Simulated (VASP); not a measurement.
# NdMnPO (P4/nmm) in VASP: reference runs

How does NdMnPO come out in PBE? The cell is run as given.

All numbers are computed with VASP 6.6.1; they aren't measurements. Logs are shortened: lines on timing, memory, paths and dates and some standing lists are left out, and cuts for length are marked.

## 1. The crystal as given

It takes space group P4/nmm (No. 129, tetragonal). Conventional cell: a = 4.105 Å, b = 4.105 Å, c = 8.909 Å, α = 90.00°, β = 90.00°, γ = 90.00°. Nd (site symmetry 4mm) is surrounded by 4 O at 2.36 Å. Around Mn (site symmetry -4m2) lie 4 P at 2.57 Å and 4 Mn at 2.90 Å. Around P (site symmetry 4mm) lie 4 Mn at 2.57 Å. Around O (site symmetry -4m2) lie 4 Nd at 2.36 Å.

The cell comes from a database or a generator and needn't be the stable form of this composition.

## 2. Single point, PBE, collinear spin, ferromagnetic start

INCAR reads:

```
  PREC = Accurate
  ENCUT = 520
  EDIFF = 1E-7
  ISMEAR = -1
  SIGMA = 0.05
  LREAL = False
  LASPH = True
  NELM = 100
  ALGO = Normal
  ISIF = 2
  LWAVE = False
  LCHARG = False
  ISPIN = 2
  MAGMOM = 3 3 4 4 0 0 0 0
  LORBIT = 11
  LMAXMIX = 6
  GGA = PE
  NBANDS = 52
```

KPOINTS reads:

```
regular mesh
0
Gamma
  7 7 3
```

POSCAR reads:

```
NdMnPO
1.0
    4.1045560000      0.0000000000      0.0000000000
    0.0000000000      4.1045560000      0.0000000000
    0.0000000000      0.0000000000      8.9088370000
Nd Mn P O
2 2 2 2
Direct
    0.5000000000      0.0000000000      0.1297580000
    0.0000000000      0.5000000000      0.8702420000
    0.0000000000      0.0000000000      0.5000000000
    0.5000000000      0.5000000000      0.5000000000
    0.5000000000      0.0000000000      0.6732250000
    0.0000000000      0.5000000000      0.3267750000
    0.0000000000      0.0000000000      0.0000000000
    0.5000000000      0.5000000000      0.0000000000
```

Potentials or basis: VASP PAW PBE potentials, release 64 (Nd, Mn_pv, P, O).

Started as:

```console
$ cat potpaw_PBE.64/Nd/POTCAR potpaw_PBE.64/Mn_pv/POTCAR potpaw_PBE.64/P/POTCAR potpaw_PBE.64/O/POTCAR > POTCAR
$ mpirun -np 1 vasp_std > vasp.out
```

OUTCAR:

```text
PREC = Accurate
   ENCUT = 520
   EDIFF = 1E-7
   ISMEAR = -1
   LREAL = False
   LASPH = True
   NELM = 100
   ISIF = 2
   ISPIN = 2
   LORBIT = 11
   GGA = PE

 ion  position               nearest neighbor table
   1  0.500  0.000  0.130-   7 2.36   8 2.36   8 2.36   7 2.36
   2  0.000  0.500  0.870-   7 2.36   8 2.36   7 2.36   8 2.36
   3  0.000  0.000  0.500-   5 2.57   6 2.57   6 2.57   5 2.57   4 2.90   4 2.90   4 2.90   4 2.90

   4  0.500  0.500  0.500-   5 2.57   6 2.57   5 2.57   6 2.57   3 2.90   3 2.90   3 2.90   3 2.90

   5  0.500  0.000  0.673-   3 2.57   4 2.57   4 2.57   3 2.57
   6  0.000  0.500  0.327-   3 2.57   4 2.57   3 2.57   4 2.57
   7  0.000  0.000  0.000-   1 2.36   2 2.36   2 2.36   1 2.36
   8  0.500  0.500  0.000-   1 2.36   2 2.36   1 2.36   2 2.36

  LATTYP: Found a simple tetragonal cell.
 ALAT       =     4.1045560000
 C/A-ratio  =     2.1704751988

  Lattice vectors:

 A1 = (   4.1045560000,   0.0000000000,   0.0000000000)
 A2 = (   0.0000000000,   4.1045560000,   0.0000000000)
 A3 = (   0.0000000000,   0.0000000000,   8.9088370000)

Analysis of symmetry for initial positions (statically):
=====================================================================
 Subroutine PRICEL returns:
 Original cell was already a primitive cell.

 Routine SETGRP: Setting up the symmetry group for a
 simple tetragonal supercell.

 Subroutine GETGRP returns: Found 16 space group operations
 (whereof  8 operations were pure point group operations)
 out of a pool of 16 trial point group operations.

The static configuration has the point symmetry D_2d.
 The point group associated with its full space group is D_4h.

Analysis of symmetry for dynamics (positions and initial velocities):
=====================================================================
 Subroutine PRICEL returns:
 Original cell was already a primitive cell.

 Routine SETGRP: Setting up the symmetry group for a
 simple tetragonal supercell.

 Subroutine GETGRP returns: Found 16 space group operations
 (whereof  8 operations were pure point group operations)
 out of a pool of 16 trial point group operations.

The dynamic configuration has the point symmetry D_2d.
 The point group associated with its full space group is D_4h.

Analysis of structural, dynamic, and magnetic symmetry:
=====================================================================
 Subroutine PRICEL returns:
 Original cell was already a primitive cell.

 Routine SETGRP: Setting up the symmetry group for a
 simple tetragonal supercell.

 Subroutine GETGRP returns: Found 16 space group operations
 (whereof  8 operations were pure point group operations)
 out of a pool of 16 trial point group operations.

The overall configuration has the point symmetry D_2d.
 The point group associated with its full space group is D_4h.

 Subroutine INISYM returns: Found 16 space group operations
 (whereof  8 operations are pure point group operations),
 and found     1 'primitive' translations

----------------------------------------------------------------------------------------

                                     Primitive cell

  volume of cell :     150.0906

  direct lattice vectors                    reciprocal lattice vectors
     4.104556000  0.000000000  0.000000000     0.243631711  0.000000000  0.000000000
     0.000000000  4.104556000  0.000000000     0.000000000  0.243631711  0.000000000
     0.000000000  0.000000000  8.908837000     0.000000000  0.000000000  0.112248097

  length of vectors
     4.104556000  4.104556000  8.908837000     0.243631711  0.243631711  0.112248097

  position of ions in fractional coordinates (direct lattice)
     0.500000000  0.000000000  0.129758000
     0.000000000  0.500000000  0.870242000
     0.000000000  0.000000000  0.500000000
     0.500000000  0.500000000  0.500000000
     0.500000000  0.000000000  0.673225000
     0.000000000  0.500000000  0.326775000
     0.000000000  0.000000000  0.000000000
     0.500000000  0.500000000  0.000000000

  ion indices of the primitive-cell ions
[... 63 lines left out ...]
   ions per type =               2   2   2   2
   NGX,Y,Z   is equivalent  to a cutoff of  12.96, 12.96, 13.06 a.u.
   NGXF,Y,Z  is equivalent  to a cutoff of  25.92, 25.92, 26.13 a.u.
 SYSTEM =  unknown system
   PREC   = accura    normal or accurate (medium, high low for compatibility)
   ISTART =      0    job   : 0-new  1-cont  2-samecut
   ICHARG =      2    charge: 1-file 2-atom 10-const
   ISPIN  =      2    spin polarized calculation?
   LNONCOLLINEAR =      F non collinear calculations
   LSORBIT =      F    spin-orbit coupling
   LASPH  =      T    aspherical Exc in radial PAW
   ENCUT  =  520.0 eV  38.22 Ry    6.18 a.u.   7.63  7.63 16.56*2*pi/ulx,y,z
   NELM   =    100;   NELMIN=  2; NELMDL= -5     # of ELM steps
   EDIFF  = 0.1E-06   stopping-criterion for ELM
   LREAL  =      F    real-space projection
   EDIFFG = 0.1E-05   stopping-criterion for IOM
   NSW    =      0    number of steps for IOM
   IBRION =     -1    ionic relax: 0-MD 1-quasi-New 2-CG
   NFREE  =      0    steps in history (QN), initial steepest desc. (CG)
   ISIF   =      2    stress and relaxation
   ISYM   =      2    0-nonsym 1-usesym 2-fastsym
   POTIM  = 0.5000    time-step for ionic-motion
   TEBEG  =    0.0;   TEEND  =   0.0 temperature during run
   PSTRESS=    0.0 pullay stress
   NELECT =      76.0000    total number of electrons
   NUPDOWN=      -1.0000    fix difference up-down
   EMIN   =  10.00;   EMAX   =-10.00  energy-range for DOS
   EFERMI =   0.00;   METHOD = LEGACY
   ISMEAR =    -1;   SIGMA  =   0.05  broadening in eV -4-tet -1-fermi 0-gaus
   EFERMI_NEDOS =   21; number of points for ismear=-14 and -15
   IALGO  =     38    algorithm
   IMIX   =      4    mixing-type and parameters
     AMIX     =   0.40;   BMIX     =  1.00
     AMIX_MAG =   1.60;   BMIX_MAG =  1.00
  volume/ion in A,a.u.               =      18.76       126.61
  Fermi-wavevector in a.u.,A,eV,Ry     =   1.304853  2.465815 23.165840  1.702641
  Thomas-Fermi vector in A             =   2.435761
   LORBIT       =     11    0 simple, 1 ext, 2 COOP (PROOUT), +10 PAW based schemes
   GGA     = PE    functional components
   LHFCALC =     F    Hartree Fock is set to
   AEXX    =    0.0000 exact exchange contribution
   IVDW    =     0    specifies the selected vdW correction
   LEPSILON=     F    determine dielectric tensor
   LRPA    =     F    only Hartree local field effects (RPA)
 spin polarized calculation
  energy-cutoff  :      520.00
  volume of cell :      150.09
 maximum number of plane-waves:      4065
 NGX is ok and might be reduce to    32
   NGX = 15   NGY = 15   NGZ = 33

 number of electron      76.0000015 magnetization      13.6232786

 Free energy of the ion-electron system (eV)
  ---------------------------------------------------
  ext. energy  EPLUGINS =         0.00000000
  ---------------------------------------------------
  free energy    TOTEN  =       -65.20296002 eV

  energy without entropy =      -65.13546020  energy(sigma->0) =      -65.16921011

 E-fermi :   5.3016     XC(G=0): -10.4355

 val. band max:        5.2893570715   @ k =   0.4286   0.1429   0.0000
 cond. band min:       5.3161254505   @ k =   0.1429   0.1429   0.0000
 fundamental gap:      0.0267683790
 Fermi energy:         5.3016188673

 spin component 1

 k-point     1 :       0.0000    0.0000    0.0000
  band No.  band energies     occupation
      1     -44.6913      1.00000
      2     -44.6771      1.00000
      3     -44.4490      1.00000
      4     -44.4490      1.00000
      5     -44.3810      1.00000
      6     -44.3810      1.00000
[... 1049 lines left out ...]
     49       5.5302      0.01024
     50       5.5490      0.00705
 Fermi energy:         5.3016188673

 spin component 2

 k-point     1 :       0.0000    0.0000    0.0000
  band No.  band energies     occupation
      1     -40.8402      1.00000
      2     -40.8226      1.00000
      3     -40.7673      1.00000
      4     -40.7673      1.00000
      5     -40.6879      1.00000
      6     -40.6879      1.00000
[... 1049 lines left out ...]
     49       7.8165      0.00000
     50       7.8298      0.00000
 [bands above 50 left out]

------------------------ aborting loop because EDIFF is reached ----------------------------------------

  FORCE on cell =-STRESS in cart. coord.  units (eV):
  Direction    XX          YY          ZZ          XY          YZ          ZX
  --------------------------------------------------------------------------------------
  -------------------------------------------------------------------------------------
  Total       -7.0745625     -7.0745625     -7.8054634      0.0000000      0.0000000      0.0000000
  in kB      -75.5190963    -75.5190963    -83.3212721      0.0000000      0.0000000      0.0000000
  external PRESSURE =     -78.1198215 kB  Pullay stress =       0.0000000 kB

 VOLUME and BASIS-vectors are now :
 -----------------------------------------------------------------------------
  energy-cutoff  :      520.00
  volume of cell :      150.09
      direct lattice vectors                 reciprocal lattice vectors
     4.104556000  0.000000000  0.000000000     0.243631711  0.000000000  0.000000000
     0.000000000  4.104556000  0.000000000     0.000000000  0.243631711  0.000000000
     0.000000000  0.000000000  8.908837000     0.000000000  0.000000000  0.112248097

 POSITION                                       TOTAL-FORCE (eV/Angst)
 -----------------------------------------------------------------------------------
      2.05228      0.00000      1.15599        -0.000000      0.000000     -0.222643
      0.00000      2.05228      7.75284        -0.000000     -0.000000      0.222643
      0.00000      0.00000      4.45442        -0.000000     -0.000000     -0.000000
      2.05228      2.05228      4.45442         0.000000      0.000000     -0.000000
      2.05228      0.00000      5.99765        -0.000000     -0.000000     -1.690502
      0.00000      2.05228      2.91119        -0.000000     -0.000000      1.690502
      0.00000      0.00000      0.00000        -0.000000     -0.000000     -0.000000
      2.05228      2.05228      0.00000        -0.000000      0.000000     -0.000000
 -----------------------------------------------------------------------------------
    total drift:                                0.000000      0.000000      0.000000

  FREE ENERGIE OF THE ION-ELECTRON SYSTEM (eV)
  ---------------------------------------------------
  free  energy   TOTEN  =       -65.2029600192 eV

  energy  without entropy=      -65.1354602025  energy(sigma->0) =      -65.16921011

 total charge

# of ion       s       p       d       f       tot
--------------------------------------------------
    1        1.979   5.433   0.460   3.175  11.047
    2        1.979   5.433   0.460   3.175  11.047
    3        0.265   6.211   4.969   0.000  11.445
    4        0.265   6.211   4.969   0.000  11.445
    5        1.036   1.415   0.000   0.000   2.451
    6        1.036   1.415   0.000   0.000   2.451
    7        1.567   3.446   0.000   0.000   5.013
    8        1.567   3.446   0.000   0.000   5.013
--------------------------------------------------
tot          9.695  33.009  10.858   6.351  59.912

 magnetization (x)

# of ion       s       p       d       f       tot
--------------------------------------------------
    1       -0.015  -0.120   0.044   3.006   2.916
    2       -0.015  -0.120   0.044   3.006   2.916
    3        0.029   0.031   3.470   0.000   3.530
    4        0.029   0.031   3.470   0.000   3.530
    5       -0.001  -0.078   0.000   0.000  -0.080
    6       -0.001  -0.078   0.000   0.000  -0.080
    7       -0.002  -0.049   0.000   0.000  -0.051
    8       -0.002  -0.049   0.000   0.000  -0.051
--------------------------------------------------
tot          0.022  -0.432   7.029   6.013  12.631
```

Run time: 10 min. Hardware: 1 thread of Intel Xeon Platinum 8488C (Sapphire Rapids), shared host; peak memory 0.47 GiB.

Results:

```yaml
Free_energy: -65.2030 eV
Pressure: -7.8 GPa
Largest_force: 1.691 eV/Å
Band_gap_on_the_k_mesh: none (metal or under the smearing width)
Net_moment: 13.62 μB per cell
Site_moments: Nd +2.92; Mn +3.53; P -0.08; O -0.05 μB
Valence_electrons_inside_the_program's_atomic_spheres: Nd 11.05; Mn 11.45; P 2.45; O 5.01
```

Forces in eV/Å, atoms in the order of the input:
```
Nd   0.000  0.000 -0.223
Nd   0.000  0.000  0.223
Mn   0.000  0.000  0.000
Mn   0.000  0.000  0.000
P    0.000  0.000 -1.691
P    0.000  0.000  1.691
O    0.000  0.000  0.000
O    0.000  0.000  0.000
```

Stress tensor (GPa, compression positive):
```
-7.55  0.00  0.00
 0.00 -7.55  0.00
 0.00  0.00 -8.33
```

Caveat: the magnetic or orbital state may not be the lowest; spin-orbit coupling is left out, which moves the levels of the heavy elements; without U or exact exchange the f levels are misplaced, which can close gaps and shift moments and volumes; only a ferromagnetic start was run, and an antiferromagnetic order may lie lower in energy; forces of over 1 eV/Å show positions far from the minimum, so gaps and moduli don't describe the material at rest.
